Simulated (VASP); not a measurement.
# TaSeS (P3m1) in VASP: further runs, part 2 of 2

VASP 6.6.1. The steps go on from the part before.

## Step 3: Relaxation of cell and atoms, PBEsol

This run uses another cell than the first one, of 21.78 Å³/atom.

Contents of INCAR:

```
SYSTEM = TaSeS
PREC     = Accurate       ! precision mode
ENCUT    = 600            ! plane-wave cutoff, eV
EDIFF    = 1E-7           ! SCF threshold, eV
ISMEAR   = 0              ! smearing method
SIGMA    = 0.1            ! smearing width, eV
LREAL    = .False.        ! projectors in reciprocal space
LASPH    = .True.         ! aspherical terms in the spheres
NELM     = 100            ! most SCF steps
ALGO     = Normal         ! electronic algorithm
ISIF     = 3              ! what is computed and relaxed
LWAVE    = .False.        ! write WAVECAR
LCHARG   = .False.        ! write CHGCAR
GGA      = PS             ! functional
IBRION   = 2              ! ionic algorithm
NSW      = 100            ! ionic steps
EDIFFG   = -0.005         ! ionic threshold
```

Contents of KPOINTS:

```
regular mesh
0
Gamma
  15 15 8
  0 0 0
```

Contents of POSCAR:

```
TaSeS
1.0
    3.4333277683      0.0000000000      0.0000000000
   -1.7166638842      2.9733490669      0.0000000000
    0.0000000000      0.0000000000      6.3999500000
Ta Se S
1 1 1
Direct
    0.0000000000      0.0000000000      0.0105970000
    0.6666666700      0.3333333300      0.7439080000
    0.3333333300      0.6666666700      0.2454950000
```

Potentials or basis: VASP PAW PBE potentials, release 64 (Ta_pv, Se, S).

Launch:

```bash
> cat potpaw_PBE.64/Ta_pv/POTCAR potpaw_PBE.64/Se/POTCAR potpaw_PBE.64/S/POTCAR > POTCAR
> mpirun -np 1 vasp_std > vasp.out
```

OUTCAR:

```text
SYSTEM = TaSeS
   PREC = Accurate
   ENCUT = 600
   EDIFF = 1E-7
   ISMEAR = 0
   LREAL = .False.
   LASPH = .True.
   NELM = 100
   ISIF = 3
   GGA = PS
   IBRION = 2
   NSW = 100
   EDIFFG = -0.005

 ion  position               nearest neighbor table
   1  0.000  0.000  0.011-   3 2.49   3 2.49   3 2.49   2 2.62   2 2.62   2 2.62
   2  0.667  0.333  0.744-   1 2.62   1 2.62   1 2.62
   3  0.333  0.667  0.245-   1 2.49   1 2.49   1 2.49

  LATTYP: Found a hexagonal cell.
 ALAT       =     3.4333277683
 C/A-ratio  =     1.8640661282

  Lattice vectors:

 A1 = (   3.4333277683,   0.0000000000,   0.0000000000)
 A2 = (  -1.7166638842,   2.9733490669,   0.0000000000)
 A3 = (   0.0000000000,   0.0000000000,   6.3999500000)

Analysis of symmetry for initial positions (statically):
=====================================================================
 Subroutine PRICEL returns:
 Original cell was already a primitive cell.

 Routine SETGRP: Setting up the symmetry group for a
 hexagonal supercell.

 Subroutine GETGRP returns: Found  6 space group operations
 (whereof  6 operations were pure point group operations)
 out of a pool of 24 trial point group operations.

The static configuration has the point symmetry C_3v.

Analysis of symmetry for dynamics (positions and initial velocities):
=====================================================================
 Subroutine PRICEL returns:
 Original cell was already a primitive cell.

 Routine SETGRP: Setting up the symmetry group for a
 hexagonal supercell.

 Subroutine GETGRP returns: Found  6 space group operations
 (whereof  6 operations were pure point group operations)
 out of a pool of 24 trial point group operations.

[... 150 lines left out ...]

  energy without entropy =      -23.57579157  energy(sigma->0) =      -23.57997329

------------------------ aborting loop because EDIFF is reached ----------------------------------------

  FORCE on cell =-STRESS in cart. coord.  units (eV):
  Direction    XX          YY          ZZ          XY          YZ          ZX
  --------------------------------------------------------------------------------------
  -------------------------------------------------------------------------------------
  Total       -1.7899059     -1.7899059     -1.6422335      0.0000000      0.0000000     -0.0000000
  in kB      -43.8937846    -43.8937846    -40.2724212      0.0000000      0.0000000     -0.0000000
  external PRESSURE =     -42.6866635 kB  Pullay stress =       0.0000000 kB
[... 92 lines left out ...]
  FREE ENERGIE OF THE ION-ELECTRON SYSTEM (eV)
  ---------------------------------------------------
  free  energy   TOTEN  =       -23.6153703973 eV

  energy  without entropy=      -23.6074287181  energy(sigma->0) =      -23.61139956

[... ionic steps 4 to 17 ...]

--------------------------------------- Ionic step       18  -------------------------------------------

 number of electron      22.9999999 magnetization

------------------------ aborting loop because EDIFF is reached ----------------------------------------
[... 69 lines left out ...]
--------------------------------------- Ionic step       20  -------------------------------------------

 number of electron      22.9999999 magnetization

 Free energy of the ion-electron system (eV)
  ---------------------------------------------------
  ext. energy  EPLUGINS =         0.00000000
  ---------------------------------------------------
  free energy    TOTEN  =       -23.62712748 eV

  energy without entropy =      -23.61987731  energy(sigma->0) =      -23.62350240

 E-fermi :   5.2285     XC(G=0): -10.7120

 val. band max:        5.2238803777   @ k =   0.2000   0.1333   0.0000
 cond. band min:       5.2392019773   @ k =   0.1333   0.0000   0.1250
 fundamental gap:      0.0153215996
 Fermi energy:         5.2285059094

 k-point     1 :       0.0000    0.0000    0.0000
  band No.  band energies     occupation
      1     -29.9198      2.00000
      2     -29.8988      2.00000
      3     -29.8988      2.00000
      4      -9.7805      2.00000
      5      -7.9972      2.00000
      6      -1.7529      2.00000
      7       1.6913      2.00000
      8       1.6913      2.00000
      9       3.9903      2.00000
     10       5.1158      1.88902
     11       5.1277      1.84588
     12       5.1277      1.84588
     13       5.4525      0.00154
     14       5.4525      0.00154
[... 401 lines left out ...]
      2     -30.0187      2.00000
      3     -29.8626      2.00000
      4      -7.7795      2.00000
      5      -7.5535      2.00000
      6      -1.0310      2.00000
      7       0.1419      2.00000
      8       1.0457      2.00000
      9       1.2855      2.00000
     10       1.5450      2.00000
     11       2.2191      2.00000
     12       5.9473      0.00000
     13       7.4886      0.00000
     14       7.6524      0.00000
     15       8.9125      0.00000

 [... further k-points ...]

------------------------ aborting loop because EDIFF is reached ----------------------------------------

  FORCE on cell =-STRESS in cart. coord.  units (eV):
  Direction    XX          YY          ZZ          XY          YZ          ZX
  --------------------------------------------------------------------------------------
  -------------------------------------------------------------------------------------
  Total       -0.0000690     -0.0000690      0.0122220      0.0000000     -0.0000000      0.0000000
  in kB       -0.0018349     -0.0018349      0.3251830      0.0000000     -0.0000000      0.0000000
  external PRESSURE =       0.1071711 kB  Pullay stress =       0.0000000 kB
[... 18 lines left out ...]
  FREE ENERGIE OF THE ION-ELECTRON SYSTEM (eV)
  ---------------------------------------------------
  free  energy   TOTEN  =       -23.6271274850 eV

  energy  without entropy=      -23.6198773057  energy(sigma->0) =      -23.62350240

 reached required accuracy - stopping structural energy minimisation
```

CONTCAR:

```text
TaSeS
   1.00000000000000
     3.3764982316677301    0.0000000000009599   -0.0000000000000001
    -1.6882491158822066    2.9241332444889996    0.0000000000000001
     0.0000000000000001   -0.0000000000000002    6.0990523818184723
  Ta              Se              S
     1     1     1
Direct
     1.0000000000000000    0.0000000000000000    0.0107604440503024
     0.6666666699999979    0.3333333300000021    0.7323083963970730
     0.3333333300000021    0.6666666699999979    0.2569311595526172

  0.00000000E+00  0.00000000E+00  0.00000000E+00
  0.00000000E+00  0.00000000E+00  0.00000000E+00
  0.00000000E+00  0.00000000E+00  0.00000000E+00
```

Wall time 17 min (1 thread of Intel Xeon 6975P-C (Granite Rapids), shared host); peak memory 0.45 GiB.

Results:

```
Free energy                           : -23.6271 eV
Relaxed volume                        : 20.07 Å³/atom
Relaxed cell                          : a = 3.376 Å, b = 3.376 Å, c = 6.099 Å, α = 90.00°, β = 90.00°, γ = 120.00°
Space group after relaxing (to 0.1 Å) : P3m1 (No. 156)
Energy gained by relaxing             : 14.3 meV/atom
Ionic steps                           : 20
Pressure after relaxing               : 0.0 GPa
Band gap on the k mesh                : zero (an odd number of electrons rules out a gap without spin polarisation)
```

Forces on the atoms (eV/Å):
```
Ta   0.000  0.000  0.003
Se   0.000  0.000 -0.002
S    0.000  0.000 -0.001
```

Step by step:
```
step  energy change (eV)  largest force (eV/Å)  pressure (GPa)  volume (Å³)
   1              0.0000                0.4022           -4.27        65.33
   2              0.0618                1.2614            8.12        60.00
   3             -0.0312                0.1590           -0.24        63.30
   4             -0.0312                0.1710           -0.15        63.26
   5             -0.0340                0.1120           -0.10        62.95
   6             -0.0346                0.0715           -0.05        62.72
   7             -0.0355                0.0572           -0.11        62.59
   8             -0.0370                0.1911           -0.26        62.18
   9             -0.0372                0.2591           -0.32        62.02
  10             -0.0374                0.2562           -0.30        61.97
  11             -0.0381                0.2474           -0.25        61.82
  12             -0.0394                0.2298           -0.15        61.52
  13             -0.0413                0.1950            0.09        60.93
  14             -0.0418                0.1433            0.65        59.74
  15             -0.0422                0.1527            0.43        60.20
  16             -0.0429                0.0574            0.04        60.24
  17             -0.0429                0.0257           -0.09        60.26
  18             -0.0429                0.0282           -0.08        60.26
  19             -0.0430                0.0092           -0.01        60.23
  20             -0.0430                0.0028            0.01        60.22
```

Final structure:
```
Ta Se S
1.0
     3.37650    0.00000    0.00000
    -1.68825    2.92413    0.00000
     0.00000    0.00000    6.09905
Ta Se S
1 1 1
Direct
  0.00000 0.00000 0.01076
  0.66667 0.33333 0.73231
  0.33333 0.66667 0.25693
```

Caveat: the PAW data sets were made with another functional, which shifts forces and pressure a little; spin-orbit coupling is left out, which moves the levels of the heavy elements; this functional lacks dispersion, which binds layers or chains, so the pressure and a relaxed spacing across them are unreliable; an odd number of electrons without spin polarisation forces a metal; a magnetic or distorted state may lie lower.
